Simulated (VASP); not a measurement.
# C in VASP: further runs, part 2 of 2

VASP 6.6.1.

## (5) Single point, PBE

INCAR reads:

```
  PREC = Accurate
  ENCUT = 520
  EDIFF = 1E-6
  ISMEAR = 0
  SIGMA = 0.1
  LREAL = Auto
  LASPH = True
  NELM = 60
  ALGO = Normal
  ISIF = 2
  LWAVE = False
  LCHARG = False
  LDIPOL = True
  IDIPOL = 3
  DIPOL = 0.5 0.5 0.325
  GGA = PE
  NBANDS = 58
```

KPOINTS reads:

```
Automatic mesh
0
Gamma
  4 3 1
```

POSCAR reads:

```
C
1.0
    8.5436715397      0.0000000000      0.0000000000
   -2.1359178849      8.6110540261      0.0000000000
    0.0000000000      0.0000000000     20.2788007832
C
21
Direct
    0.0782061927      0.9794914374      0.1972503228
    0.5782061927      0.9794914374      0.1972503228
    0.4115395260      0.9794914374      0.1972503228
    0.9115395260      0.9794914374      0.1972503228
    0.3230790521      0.9589828749      0.2574344515
    0.8230790521      0.9589828749      0.2574344515
    0.1564123854      0.9589828749      0.2574344515
    0.6564123854      0.9589828749      0.2574344515
    0.0669021140      0.9383828210      0.3175270363
    0.5669021140      0.9383828210      0.3175270363
    0.4022889475      0.9383826198      0.3175270428
    0.9022889475      0.9383826198      0.3175270428
    0.3111130272      0.9176686575      0.3778997954
    0.8111130272      0.9176686575      0.3778997954
    0.1477209690      0.9176686633      0.3778997232
    0.6477209690      0.9176686633      0.3778997232
    0.0473696781      0.8987954720      0.4329048592
    0.5473696781      0.8987954720      0.4329048592
    0.4020261490      0.8987947670      0.4329053220
    0.9020261490      0.8987947670      0.4329053220
    0.0473696781      0.8987954720      0.5006364011
```

Potentials or basis: VASP PAW PBE potentials, release 64 (C).

Run with:

```sh
$ cat potpaw_PBE.64/C/POTCAR > POTCAR
$ mpirun -np 1 vasp_std > vasp.out
```

OUTCAR:

```text
PREC = Accurate
   ENCUT = 520
   EDIFF = 1E-6
   ISMEAR = 0
   LREAL = Auto
   LASPH = True
   NELM = 60
   ISIF = 2
   GGA = PE

 ion  position               nearest neighbor table
   1  0.078  0.979  0.197-   7 1.42   4 1.42
   2  0.578  0.979  0.197-   8 1.42   3 1.42
   3  0.412  0.979  0.197-   5 1.42   2 1.42
   4  0.912  0.979  0.197-   6 1.42   1 1.42
   5  0.323  0.959  0.257-   3 1.42   7 1.42  11 1.43
   6  0.823  0.959  0.257-   4 1.42   8 1.42  12 1.43
   7  0.156  0.959  0.257-   1 1.42   5 1.42   9 1.43
   8  0.656  0.959  0.257-   2 1.42   6 1.42  10 1.43
   9  0.067  0.938  0.318-  12 1.41   7 1.43  15 1.44
  10  0.567  0.938  0.318-  11 1.41   8 1.43  16 1.44
  11  0.402  0.938  0.318-  10 1.41   5 1.43  13 1.44
  12  0.902  0.938  0.318-   9 1.41   6 1.43  14 1.44
  13  0.311  0.918  0.378-  19 1.39  15 1.40  11 1.44
  14  0.811  0.918  0.378-  20 1.39  16 1.40  12 1.44
  15  0.148  0.918  0.378-  17 1.39  13 1.40   9 1.44
  16  0.648  0.918  0.378-  18 1.39  14 1.40  10 1.44
  17  0.047  0.899  0.433-  20 1.24  21 1.37  15 1.39
  18  0.547  0.899  0.433-  19 1.24  16 1.39
  19  0.402  0.899  0.433-  18 1.24  13 1.39
  20  0.902  0.899  0.433-  17 1.24  14 1.39  21 1.85
  21  0.047  0.899  0.501-  17 1.37  20 1.85

  LATTYP: Found a simple monoclinic cell.
 ALAT       =     8.5436715397
 B/A-ratio  =     2.3735463950
 C/A-ratio  =     1.0384295173
 COS(beta)  =    -0.2407481643

  Lattice vectors:

 A1 = (   8.5436715397,   0.0000000000,   0.0000000000)
 A2 = (   0.0000000000,   0.0000000000, -20.2788007832)
 A3 = (  -2.1359178849,   8.6110540261,   0.0000000000)

Analysis of symmetry for initial positions (statically):
=====================================================================
 Subroutine PRICEL returns:
 Original cell was already a primitive cell.

[... 167 lines left out ...]
   LHFCALC =     F    Hartree Fock is set to
   AEXX    =    0.0000 exact exchange contribution
   IVDW    =     0    specifies the selected vdW correction
   LEPSILON=     F    determine dielectric tensor
   LRPA    =     F    only Hartree local field effects (RPA)
 non-spin polarized calculation
 Gauss-broadening in eV      SIGMA  =   0.10
  energy-cutoff  :      520.00
  volume of cell :     1491.91
 maximum number of plane-waves:     40207
   NGX = 31   NGY = 33   NGZ = 75

 dipolmoment           0.000000      0.000000     -0.086621 electrons x Angstroem

 number of electron      84.0000000 magnetization

 dipolmoment           0.000000      0.000000      0.116179 electrons x Angstroem

 Free energy of the ion-electron system (eV)
  ---------------------------------------------------
  ext. energy  EPLUGINS =         0.00000000
  ---------------------------------------------------
  free energy    TOTEN  =      -171.34860468 eV

  energy without entropy =     -171.32586396  energy(sigma->0) =     -171.33723432

 E-fermi :  -4.7736     XC(G=0):  -2.0836

 val. band max:       -4.8222201437   @ k =   0.0000   0.3333   0.0000
 cond. band min:      -4.7238341041   @ k =   0.0000   0.3333   0.0000
 fundamental gap:      0.0983860395
 Fermi energy:        -4.7736144105

 k-point     1 :       0.0000    0.0000    0.0000
  band No.  band energies     occupation
      1     -23.3666      2.00000
      2     -22.3607      2.00000
      3     -21.7029      2.00000
      4     -21.6368      2.00000
      5     -20.7559      2.00000
      6     -19.8491      2.00000
[... 388 lines left out ...]
     53       0.0731      0.00000
     54       0.7669      0.00000
 [bands above 54 left out]

------------------------ aborting loop because EDIFF is reached ----------------------------------------

 vacuum level on the upper side and lower side of the slab       (xc-potential included)         0.135        -0.144

  FORCE on cell =-STRESS in cart. coord.  units (eV):
  Direction    XX          YY          ZZ          XY          YZ          ZX
  --------------------------------------------------------------------------------------
  -------------------------------------------------------------------------------------
  Total        4.0574460     -0.1760905     -2.1688626      0.2546143      0.3032993     -4.8650931
  in kB        4.3573276     -0.1891052     -2.3291609      0.2734325      0.3257158     -5.2246670
  external PRESSURE =       0.6130205 kB  Pullay stress =       0.0000000 kB

 VOLUME and BASIS-vectors are now :
 -----------------------------------------------------------------------------
  energy-cutoff  :      520.00
  volume of cell :     1491.91
      direct lattice vectors                 reciprocal lattice vectors
     8.543671540  0.000000000  0.000000000     0.117045698  0.029032451  0.000000000
    -2.135917885  8.611054026  0.000000000     0.000000000  0.116129802  0.000000000
     0.000000000  0.000000000 20.278800783     0.000000000  0.000000000  0.049312581

 POSITION                                       TOTAL-FORCE (eV/Angst)
 -----------------------------------------------------------------------------------
     -1.42395      8.43445      4.00000        -6.845266     -0.142935      1.113606
      2.84789      8.43445      4.00000        -6.984445     -0.165751      1.078765
      1.42395      8.43445      4.00000         7.019375     -0.143059      1.060057
      5.69578      8.43445      4.00000         6.906010     -0.173948      1.124884
      0.71197      8.25785      5.22046        -0.495880      0.138209     -0.989720
      4.98381      8.25785      5.22046        -0.411233      0.183397     -1.154702
[... 13 lines left out ...]
      5.78686      7.73957      8.77880        -6.546014     -0.065899      3.130554
     -1.51504      7.73958     10.15231        -2.276395     -0.172419      0.095073
 -----------------------------------------------------------------------------------
    total drift:                               -0.036359     -0.006625     -0.025080

  FREE ENERGIE OF THE ION-ELECTRON SYSTEM (eV)
  ---------------------------------------------------
  free  energy   TOTEN  =      -171.3486046792 eV

  energy  without entropy=     -171.3258639634  energy(sigma->0) =     -171.33723432

 vacuum level on the upper side and lower side of the slab         1.565         1.280
```

OSZICAR:

```text
N       E                     dE             d eps       ncg     rms          rms(c)
DAV:   1     0.749962553139E+03    0.74996E+03   -0.27983E+04   924   0.101E+03
DAV:   2     0.821791807270E+00   -0.74914E+03   -0.71484E+03  1232   0.225E+02
DAV:   3    -0.177178546353E+03   -0.17800E+03   -0.17618E+03  1016   0.117E+02
DAV:   4    -0.185444234274E+03   -0.82657E+01   -0.81600E+01   980   0.337E+01
[... 17 lines left out ...]
DAV:  22    -0.171348587174E+03   -0.47092E-04   -0.51090E-06   826   0.460E-03    0.897E-04
DAV:  23    -0.171348598069E+03   -0.10895E-04   -0.95580E-07   672   0.225E-03    0.498E-04
DAV:  24    -0.171348602025E+03   -0.39568E-05   -0.54752E-07   646   0.147E-03    0.310E-04
DAV:  25    -0.171348603784E+03   -0.17583E-05   -0.18967E-07   570   0.871E-04    0.200E-04
DAV:  26    -0.171348604679E+03   -0.89544E-06   -0.20755E-07   588   0.798E-04
   1 F= -.17134860E+03 E0= -.17133723E+03  d E =-.227407E-01
```

stdout:

```text
POSCAR found type information on POSCAR C
 POSCAR found :  1 types and      21 ions
 scaLAPACK will be used
 LDA part: xc-table for (Slater+PW92), standard interpolation
 POSCAR, INCAR and KPOINTS ok, starting setup
 FFT: planning ... GRIDC
 FFT: planning ... GRID_SOFT
 FFT: planning ... GRID
 WAVECAR not read
 entering main loop
```

Run time: 42 min. Hardware: 1 thread of Intel Xeon 8259CL, shared host; peak memory 1.3 GiB.

What came out:

| Quantity | Value |
| --- | --- |
| Free energy | -171.3486 eV |
| Largest force | 7.854 eV/Å |
| Band gap on the k mesh | 0.10 eV |

Forces in eV/Å, atoms in the order of the input:
```
C   -6.845 -0.143  1.114
C   -6.984 -0.166  1.079
C    7.019 -0.143  1.060
C    6.906 -0.174  1.125
C   -0.496  0.138 -0.990
C   -0.411  0.183 -1.155
C    0.494  0.176 -1.258
C    0.449  0.160 -1.065
C    0.884 -0.055  0.343
C   -0.091  0.013 -0.066
C    0.064  0.032 -0.169
C   -0.572 -0.015  0.011
C   -0.751 -0.024  0.089
C    0.259  0.012 -0.570
C    0.677  0.198 -2.400
C    0.319 -0.013  0.094
C    7.813  0.102 -0.795
C   -0.202 -0.007  0.132
C    0.293 -0.036  0.196
C   -6.546 -0.066  3.131
C   -2.276 -0.172  0.095
```

Levels at points of the mesh, in eV from the valence-band top:
| k point | band 40 | band 41 | band 42 | band 43 | band 44 | band 45 |
| --- | --- | --- | --- | --- | --- | --- |
| (0.00, 0.00, 0.00) | -0.92 | -0.81 | 0.00 | 0.10 | 1.01 | 1.19 |
| (0.50, 0.00, 0.00) | -1.16 | -1.14 | -0.73 | 0.61 | 0.79 | 1.30 |

## (6) The runs side by side

```csv
cell,gap on the mesh (eV),largest force (eV/Å)
"as given, atomic positions A",none,6.91
"as given, atomic positions B",none,6.49
"as given, atomic positions C",none,6.91
"as given, atomic positions D",0.10,7.85
```

Alike in all rows: task single point; level PBE; potentials or basis VASP PAW PBE potentials, release 64 (C); no spin polarisation; k mesh 4 × 3 × 1; cutoff (eV) 520; smearing gaussian 0.1 eV.

Absolute energies hang on the potentials; compare differences alone.
